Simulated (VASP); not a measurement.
# Li2O: GW quasiparticle gap, part 2 of 5

Aim: the quasiparticle gap of Li2O, and what it costs to get it. The cell is of the fluorite type, one of the forms listed for this formula. The start is a cell from a database of measured crystal structures.

VASP 6.6.1, plane waves and PAW; the level of theory is named at each step.

So far, gap on the k-mesh (eV): step 3 (empty bands, functional PBE) 4.99.

## 4. evGW0

This step: evGW0 on PBE; plane waves and PAW (O_GW, Li_GW) (VASP 6.6.1).

The lowest NBANDSGW levels in G are updated for four passes while W stays fixed, so the result depends less on the starting levels.

Input file INCAR:

```
SYSTEM = Li2O
PREC = Accurate
ENCUT = 440
ISMEAR = 0
SIGMA = 0.01
LREAL = .FALSE.
GGA = PE
NBANDS = 160
ALGO = EVGW0
NELMGW = 4
ENCUTGW = 200
NOMEGA = 64
PRECFOCK = Fast
NBANDSGW = 16
LWAVE = .FALSE.
LCHARG = .FALSE.
```

Input file POSCAR:

```
Li2O
1.0
    0.0000000000      2.3050000000      2.3050000000
    2.3050000000      0.0000000000      2.3050000000
    2.3050000000      2.3050000000      0.0000000000
O Li
1 2
Direct
    0.0000000000      0.0000000000      0.0000000000
    0.7500000000      0.7500000000      0.7500000000
    0.2500000000      0.2500000000      0.2500000000
```

Input file KPOINTS:

```
Automatic mesh
0
Gamma
4 4 4
0 0 0
```

Potentials, in the order of the species: O_GW and Li_GW (PBE family, release 64).

The run is started by

```console
$ mpirun -np 8 vasp_std
```

Output:

```text
[banner, memory and clock lines left out]
running    8 mpi-ranks, on    1 nodes
 distrk:  each k-point on    8 cores,    1 groups
 distr:  one band on    1 cores,    8 groups

 POSCAR found type information on POSCAR O Li
 POSCAR found :  2 types and       3 ions
 [... a notice as in an earlier step ...]

|                                                                             |
|           W    W    AA    RRRRR   N    N  II  N    N   GGGG   !!!           |
|           W    W   A  A   R    R  NN   N  II  NN   N  G    G  !!!           |
|           W    W  A    A  R    R  N N  N  II  N N  N  G       !!!           |
|           W WW W  AAAAAA  RRRRR   N  N N  II  N  N N  G  GGG   !            |
|           WW  WW  A    A  R   R   N   NN  II  N   NN  G    G                |
|           W    W  A    A  R    R  N    N  II  N    N   GGGG   !!!           |
|                                                                             |
|     The default for ENCUTGWSOFT is different in this version of VASP.       |
|     please manually set ENCUTGWSOFT =200 in the INCAR file.                 |
|                                                                             |

 LDA part: xc-table for (Slater+PW92), standard interpolation
 found WAVECAR, reading the header
 POSCAR, INCAR and KPOINTS ok, starting setup
 FFT: planning ... GRIDC
 FFT: planning ... GRID_SOFT
 FFT: planning ... GRID
 reading WAVECAR
 the WAVECAR file was read successfully
 initial charge from wavefunction
 available memory per node:     25.56 GB, setting MAXMEM to     26177

 The Fermi energy was updated, please check that it is located mid-gap
 values below the HOMO (VB) or above the LUMO (CB) will cause erroneous energies
 E-fermi :   0.2535

 calculate exact exchange contribution
 the WAVEDER file was read successfully
energies w=
    0.000    0.000    0.504    0.000    1.007    0.000    1.508    0.000
    2.005    0.000    2.498    0.000    2.987    0.000    3.469    0.000
    3.945    0.000    4.415    0.000    4.878    0.000    5.335    0.000
    5.785    0.000    6.230    0.000    6.669    0.000    7.103    0.000
    7.532    0.000    7.957    0.000    8.380    0.000    8.800    0.000
    9.218    0.000    9.636    0.000   10.055    0.000   10.474    0.000
   10.897    0.000   11.322    0.000   11.753    0.000   12.189    0.000
   12.633    0.000   13.086    0.000   13.549    0.000   14.024    0.000
   14.514    0.000   15.020    0.000   15.545    0.000   16.091    0.000
   16.661    0.000   17.260    0.000   17.890    0.000   18.557    0.000
   19.265    0.000   20.021    0.000   20.832    0.000   21.707    0.000
   22.655    0.000   23.690    0.000   24.826    0.000   26.081    0.000
   27.478    0.000   29.046    0.000   30.821    0.000   32.851    0.000
   35.195    0.000   37.938    0.000   41.192    0.000   45.116    0.000
   49.942    0.000   56.018    0.000   63.897    0.000   74.511    0.000
   89.561    0.000  112.516    0.000  151.733    0.000  233.717    0.000
 responsefunction array rank=     176
 LDA part: xc-table for (Slater+PW92), standard interpolation

 min. memory requirement per mpi rank     99.4 MB, per node    795.2 MB

 allocating   8 responsefunctions rank=   176
 shmem allocating  64 responsefunctions rank=   176
 response function shared by NCSHMEM nodes    1
 Doing            8  frequencies on each core in blocks of           64
NQ=   1    0.0000    0.0000    0.0000,
|.........|.........|.........|.........|.........|.........|.........|.........
 performed        120000 updates of chi_q(r,r)
 total number of BLAS operations         27.61 Gflops
NQ=   2    0.2500    0.0000    0.0000,
|.........|.........|.........|.........|.........|.........|.........|.........
 performed        425000 updates of chi_q(r,r)
 total number of BLAS operations         87.02 Gflops
NQ=   3    0.5000    0.0000    0.0000,
|.........|.........|.........|.........|.........|.........|.........|.........
 performed        637000 updates of chi_q(r,r)
 total number of BLAS operations        128.49 Gflops
NQ=   4    0.2500    0.2500    0.0000,
|.........|.........|.........|.........|.........|.........|.........|.........
 performed        906000 updates of chi_q(r,r)
 total number of BLAS operations        187.14 Gflops
NQ=   5    0.5000    0.2500    0.0000,
|.........|.........|.........|.........|.........|.........|.........|.........
 performed       1293000 updates of chi_q(r,r)
 total number of BLAS operations        264.44 Gflops
NQ=   6   -0.2500    0.2500    0.0000,
|.........|.........|.........|.........|.........|.........|.........|.........
 performed       1628000 updates of chi_q(r,r)
 total number of BLAS operations        329.83 Gflops
NQ=   7    0.5000    0.5000    0.0000,
|.........|.........|.........|.........|.........|.........|.........|.........
 performed       1820000 updates of chi_q(r,r)
 total number of BLAS operations        364.49 Gflops
NQ=   8   -0.2500    0.5000    0.2500,
|.........|.........|.........|.........|.........|.........|.........|.........
 performed       2094000 updates of chi_q(r,r)
 total number of BLAS operations        417.92 Gflops
 resolving degeneracies of screened two electron integrals

 calculate QP shifts <psi_nk| G(iteration)W_0 |psi_nk>: iteration 1
 allocating   8 responsefunctions rank=   176
 shmem allocating  64 responsefunctions rank=   176
 response function shared by NCSHMEM nodes    1
 Doing            8  frequencies on each core in blocks of           64
NQ=   1    0.0000    0.0000    0.0000,
|.........|.........|.........|.........|.........|.........|.........|.........
 performed        120000 updates of chi_q(r,r)
 total number of BLAS operations         27.61 Gflops
NQ=   2    0.2500    0.0000    0.0000,
|.........|.........|.........|.........|.........|.........|.........|.........
 performed        425000 updates of chi_q(r,r)
 total number of BLAS operations         87.02 Gflops
NQ=   3    0.5000    0.0000    0.0000,
|.........|.........|.........|.........|.........|.........|.........|.........
 performed        637000 updates of chi_q(r,r)
 total number of BLAS operations        128.49 Gflops
NQ=   4    0.2500    0.2500    0.0000,
|.........|.........|.........|.........|.........|.........|.........|.........
 performed        906000 updates of chi_q(r,r)
 total number of BLAS operations        187.14 Gflops
NQ=   5    0.5000    0.2500    0.0000,
|.........|.........|.........|.........|.........|.........|.........|.........
 performed       1293000 updates of chi_q(r,r)
 total number of BLAS operations        264.44 Gflops
NQ=   6   -0.2500    0.2500    0.0000,
|.........|.........|.........|.........|.........|.........|.........|.........
 performed       1628000 updates of chi_q(r,r)
 total number of BLAS operations        329.83 Gflops
NQ=   7    0.5000    0.5000    0.0000,
|.........|.........|.........|.........|.........|.........|.........|.........
 performed       1820000 updates of chi_q(r,r)
 total number of BLAS operations        364.49 Gflops
NQ=   8   -0.2500    0.5000    0.2500,
|.........|.........|.........|.........|.........|.........|.........|.........
 performed       2094000 updates of chi_q(r,r)
 total number of BLAS operations        417.92 Gflops
 resolving degeneracies of screened two electron integrals

 calculate QP shifts <psi_nk| G(iteration)W_0 |psi_nk>: iteration 2
 allocating   8 responsefunctions rank=   176
 shmem allocating  64 responsefunctions rank=   176
 response function shared by NCSHMEM nodes    1
 Doing            8  frequencies on each core in blocks of           64
NQ=   1    0.0000    0.0000    0.0000,
|.........|.........|.........|.........|.........|.........|.........|.........
 performed        120000 updates of chi_q(r,r)
 total number of BLAS operations         27.61 Gflops
NQ=   2    0.2500    0.0000    0.0000,
|.........|.........|.........|.........|.........|.........|.........|.........
 performed        425000 updates of chi_q(r,r)
 total number of BLAS operations         87.02 Gflops
NQ=   3    0.5000    0.0000    0.0000,
|.........|.........|.........|.........|.........|.........|.........|.........
 performed        637000 updates of chi_q(r,r)
 total number of BLAS operations        128.49 Gflops
NQ=   4    0.2500    0.2500    0.0000,
|.........|.........|.........|.........|.........|.........|.........|.........
 performed        906000 updates of chi_q(r,r)
 total number of BLAS operations        187.14 Gflops
NQ=   5    0.5000    0.2500    0.0000,
|.........|.........|.........|.........|.........|.........|.........|.........
 performed       1293000 updates of chi_q(r,r)
 total number of BLAS operations        264.44 Gflops
NQ=   6   -0.2500    0.2500    0.0000,
|.........|.........|.........|.........|.........|.........|.........|.........
 performed       1628000 updates of chi_q(r,r)
 total number of BLAS operations        329.83 Gflops
NQ=   7    0.5000    0.5000    0.0000,
|.........|.........|.........|.........|.........|.........|.........|.........
 performed       1820000 updates of chi_q(r,r)
 total number of BLAS operations        364.49 Gflops
NQ=   8   -0.2500    0.5000    0.2500,
|.........|.........|.........|.........|.........|.........|.........|.........
 performed       2094000 updates of chi_q(r,r)
 total number of BLAS operations        417.92 Gflops
 resolving degeneracies of screened two electron integrals

 calculate QP shifts <psi_nk| G(iteration)W_0 |psi_nk>: iteration 3
 allocating   8 responsefunctions rank=   176
 shmem allocating  64 responsefunctions rank=   176
 response function shared by NCSHMEM nodes    1
 Doing            8  frequencies on each core in blocks of           64
NQ=   1    0.0000    0.0000    0.0000,
|.........|.........|.........|.........|.........|.........|.........|.........
 performed        120000 updates of chi_q(r,r)
 total number of BLAS operations         27.61 Gflops
NQ=   2    0.2500    0.0000    0.0000,
|.........|.........|.........|.........|.........|.........|.........|.........
 performed        425000 updates of chi_q(r,r)
 total number of BLAS operations         87.02 Gflops
NQ=   3    0.5000    0.0000    0.0000,
|.........|.........|.........|.........|.........|.........|.........|.........
 performed        637000 updates of chi_q(r,r)
 total number of BLAS operations        128.49 Gflops
NQ=   4    0.2500    0.2500    0.0000,
|.........|.........|.........|.........|.........|.........|.........|.........
 performed        906000 updates of chi_q(r,r)
 total number of BLAS operations        187.14 Gflops
NQ=   5    0.5000    0.2500    0.0000,
|.........|.........|.........|.........|.........|.........|.........|.........
 performed       1293000 updates of chi_q(r,r)
 total number of BLAS operations        264.44 Gflops
NQ=   6   -0.2500    0.2500    0.0000,
|.........|.........|.........|.........|.........|.........|.........|.........
 performed       1628000 updates of chi_q(r,r)
 total number of BLAS operations        329.83 Gflops
NQ=   7    0.5000    0.5000    0.0000,
|.........|.........|.........|.........|.........|.........|.........|.........
 performed       1820000 updates of chi_q(r,r)
 total number of BLAS operations        364.49 Gflops
NQ=   8   -0.2500    0.5000    0.2500,
|.........|.........|.........|.........|.........|.........|.........|.........
 performed       2094000 updates of chi_q(r,r)
 total number of BLAS operations        417.92 Gflops
 resolving degeneracies of screened two electron integrals

 calculate QP shifts <psi_nk| G(iteration)W_0 |psi_nk>: iteration 4
 entering main loop
```

Wall time 37 s (8 MPI ranks of Intel Xeon Platinum 8488C (Sapphire Rapids), shared host); peak memory 1.3 GiB; 4.8 min of CPU time.

Parts of OUTCAR (step 4):

```text
The static configuration has the point symmetry O_h .

 Found      8 irreducible k-points:

   k-points           NKPTS =      8   k-points in BZ     NKDIM =     64   number of bands    NBANDS=    160

   NELECT =       8.0000    total number of electrons

 E-fermi :   0.2535

 QP shifts <psi_nk| G(iteration)W_0 |psi_nk>: iteration 1
 for sc-GW calculations column KS-energies equals QP-energies in previous step
 and V_xc(KS)=  KS-energies - (<T + V_ion + V_H > + <T+V_H+V_ion>^1  + <V_x>^1)
 k-point   1 :       0.0000    0.0000    0.0000
  band No.  KS-energies  QP-energies   sigma(KS)   V_xc(KS)     V^pw_x(r,r')   Z            occupation Imag(sigma)
      1     -17.7462     -20.0275     -22.3670     -18.9987     -30.5748       0.6773       2.0000       1.0481
      2      -2.2428      -3.7929     -21.0374     -19.0025     -24.6320       0.7617       2.0000       0.0511
      3      -2.2428      -3.7929     -21.0374     -19.0025     -24.6320       0.7617       2.0000       0.0511
      4      -2.2428      -3.7929     -21.0374     -19.0025     -24.6320       0.7617       2.0000       0.0511
      5       3.0760       4.0007      -8.1783      -9.3004      -4.7604       0.8241       0.0000      -0.0611
      6       9.7467      11.1727      -6.4174      -8.1253      -2.4994       0.8350       0.0000      -0.0593
      7       9.7467      11.1727      -6.4174      -8.1253      -2.4994       0.8350       0.0000      -0.0593
      8       9.7467      11.1727      -6.4174      -8.1253      -2.4994       0.8350       0.0000      -0.0593
    ...

 k-point   2 :       0.2500    0.0000    0.0000
  band No.  KS-energies  QP-energies   sigma(KS)   V_xc(KS)     V^pw_x(r,r')   Z            occupation Imag(sigma)
      1     -17.6240     -19.9312     -22.5227     -19.2053     -30.7366       0.6955       2.0000       1.0502
      2      -3.8055      -5.5951     -18.5022     -16.1345     -22.0309       0.7558       2.0000       0.0523
      3      -2.4785      -4.0608     -20.7109     -18.6310     -24.3184       0.7608       2.0000       0.0498
      4      -2.4785      -4.0608     -20.7109     -18.6310     -24.3184       0.7608       2.0000       0.0498
      5       4.4974       5.6137      -9.4214     -10.7966      -5.9573       0.8116       0.0000      -0.0562
      6       9.5508      10.9397      -8.1508      -9.8733      -4.0705       0.8063       0.0000      -0.0817
      7      10.2197      11.5695      -6.6578      -8.2977      -2.6429       0.8231       0.0000      -0.0765
      8      10.2197      11.5695      -6.6578      -8.2977      -2.6429       0.8231       0.0000      -0.0765
    ...

 k-point   3 :       0.5000    0.0000    0.0000
  band No.  KS-energies  QP-energies   sigma(KS)   V_xc(KS)     V^pw_x(r,r')   Z            occupation Imag(sigma)
      1     -17.4893     -19.7891     -22.7155     -19.4513     -30.9357       0.7046       2.0000       1.0511
      2      -5.0311      -6.9707     -17.1776     -14.5782     -20.8390       0.7462       2.0000       0.0663
      3      -2.6880      -4.3013     -20.4707     -18.3462     -24.1032       0.7594       2.0000       0.0505
      4      -2.6880      -4.3013     -20.4707     -18.3462     -24.1032       0.7594       2.0000       0.0505
      5       7.0275       8.3460     -10.9871     -12.6651      -7.1407       0.7857       0.0000      -0.0769
      6       7.6338       8.8970      -7.9609      -9.5039      -3.9846       0.8187       0.0000      -0.0637
      7       9.8646      11.0388      -6.3979      -7.8279      -2.4198       0.8212       0.0000      -0.0773
      8       9.8646      11.0388      -6.3979      -7.8279      -2.4198       0.8212       0.0000      -0.0773
    ...

 QP shifts <psi_nk| G(iteration)W_0 |psi_nk>: iteration 2
 k-point   1 :       0.0000    0.0000    0.0000
  band No. old QP-enery  QP-energies   sigma(KS)   T+V_ion+V_H  V^pw_x(r,r')   Z            occupation Imag(sigma)
      1     -20.0275     -20.6865     -22.2540       1.2525     -30.5748       0.6766       2.0000       1.0656
      2      -3.7929      -4.1105     -20.9696      16.7597     -24.6320       0.7617       2.0000       0.0417
      3      -3.7929      -4.1105     -20.9696      16.7597     -24.6320       0.7617       2.0000       0.0417
      4      -3.7929      -4.1105     -20.9696      16.7597     -24.6320       0.7617       2.0000       0.0417
      5       4.0007       4.1291      -8.2198      12.3764      -4.7604       0.8234       0.0000      -0.0576
      6      11.1727      11.3718      -6.4601      17.8720      -2.4994       0.8320       0.0000      -0.0638
      7      11.1727      11.3718      -6.4601      17.8720      -2.4994       0.8320       0.0000      -0.0638
      8      11.1727      11.3718      -6.4601      17.8720      -2.4994       0.8320       0.0000      -0.0638
    ...

 QP shifts <psi_nk| G(iteration)W_0 |psi_nk>: iteration 3
 k-point   1 :       0.0000    0.0000    0.0000
  band No. old QP-enery  QP-energies   sigma(KS)   T+V_ion+V_H  V^pw_x(r,r')   Z            occupation Imag(sigma)
      1     -20.6865     -20.8736     -22.2109       1.2525     -30.5748       0.6883       2.0000       1.1023
      2      -4.1105      -4.1782     -20.9591      16.7597     -24.6320       0.7613       2.0000       0.0224
      3      -4.1105      -4.1782     -20.9591      16.7597     -24.6320       0.7613       2.0000       0.0224
      4      -4.1105      -4.1782     -20.9591      16.7597     -24.6320       0.7613       2.0000       0.0224
      5       4.1291       4.1456      -8.2275      12.3764      -4.7604       0.8295       0.0000      -0.0585
      6      11.3718      11.4022      -6.4637      17.8720      -2.4994       0.8315       0.0000      -0.0646
      7      11.3718      11.4022      -6.4637      17.8720      -2.4994       0.8315       0.0000      -0.0646
      8      11.3718      11.4022      -6.4637      17.8720      -2.4994       0.8315       0.0000      -0.0646
    ...

 QP shifts <psi_nk| G(iteration)W_0 |psi_nk>: iteration 4
 k-point   1 :       0.0000    0.0000    0.0000
  band No. old QP-enery  QP-energies   sigma(KS)   T+V_ion+V_H  V^pw_x(r,r')   Z            occupation Imag(sigma)
      1     -20.8736     -20.9191     -22.1920       1.2525     -30.5748       0.6902       2.0000       1.1251
      2      -4.1782      -4.1929     -20.9572      16.7597     -24.6320       0.7607       2.0000       0.0183
      3      -4.1782      -4.1929     -20.9572      16.7597     -24.6320       0.7607       2.0000       0.0183
      4      -4.1782      -4.1929     -20.9572      16.7597     -24.6320       0.7607       2.0000       0.0183
      5       4.1456       4.1468      -8.2294      12.3764      -4.7604       0.8286       0.0000      -0.0585
      6      11.4022      11.4068      -6.4642      17.8720      -2.4994       0.8312       0.0000      -0.0643
      7      11.4022      11.4068      -6.4642      17.8720      -2.4994       0.8312       0.0000      -0.0643
      8      11.4022      11.4068      -6.4642      17.8720      -2.4994       0.8312       0.0000      -0.0643
    ...

[... 7 parts as in an earlier step ...]

[... 26 further parts left out ...]
```

Numbers from this step:

| Item | Value |
| --- | --- |
| quasiparticle gap on the mesh | 7.918 eV |
| smallest direct quasiparticle gap on the mesh | 8.340 eV |
| gap of the starting orbitals on the mesh | 4.992 eV |

QP gap by iteration, by row:

```csv
iteration,gap (eV),direct gap (eV)
1,7.375,7.794
2,7.819,8.24
3,7.902,8.324
4,7.918,8.34
```

GW takes the gap from 4.992 to 7.918 eV. The last pass still moved it by +16 meV. The value holds for 160 bands, ENCUTGW = 200 eV and this mesh, and isn't shown to be converged in them.

[end of part 2 of 5]

[Lines on the potential files, build, host, timing and source positions are cut from VASP's logs without a mark.]

[Logs are printed without paths, hosts, clocks, repeated set-up lines and the standing remarks that a program may print on its own settings, such as how far it seeks lower states.]

[Hosts, paths, dates, database ids (printed as entryN), source tags and the programs' standing remarks are cut or masked in the printed files.]

[Pressures printed for these runs are not shown converged in the cutoff: they can be off by several GPa and have the wrong sign.]

[In band tables of VASP the shares of atoms and orbitals are scaled to a sum of 1 inside the atoms' spheres.]
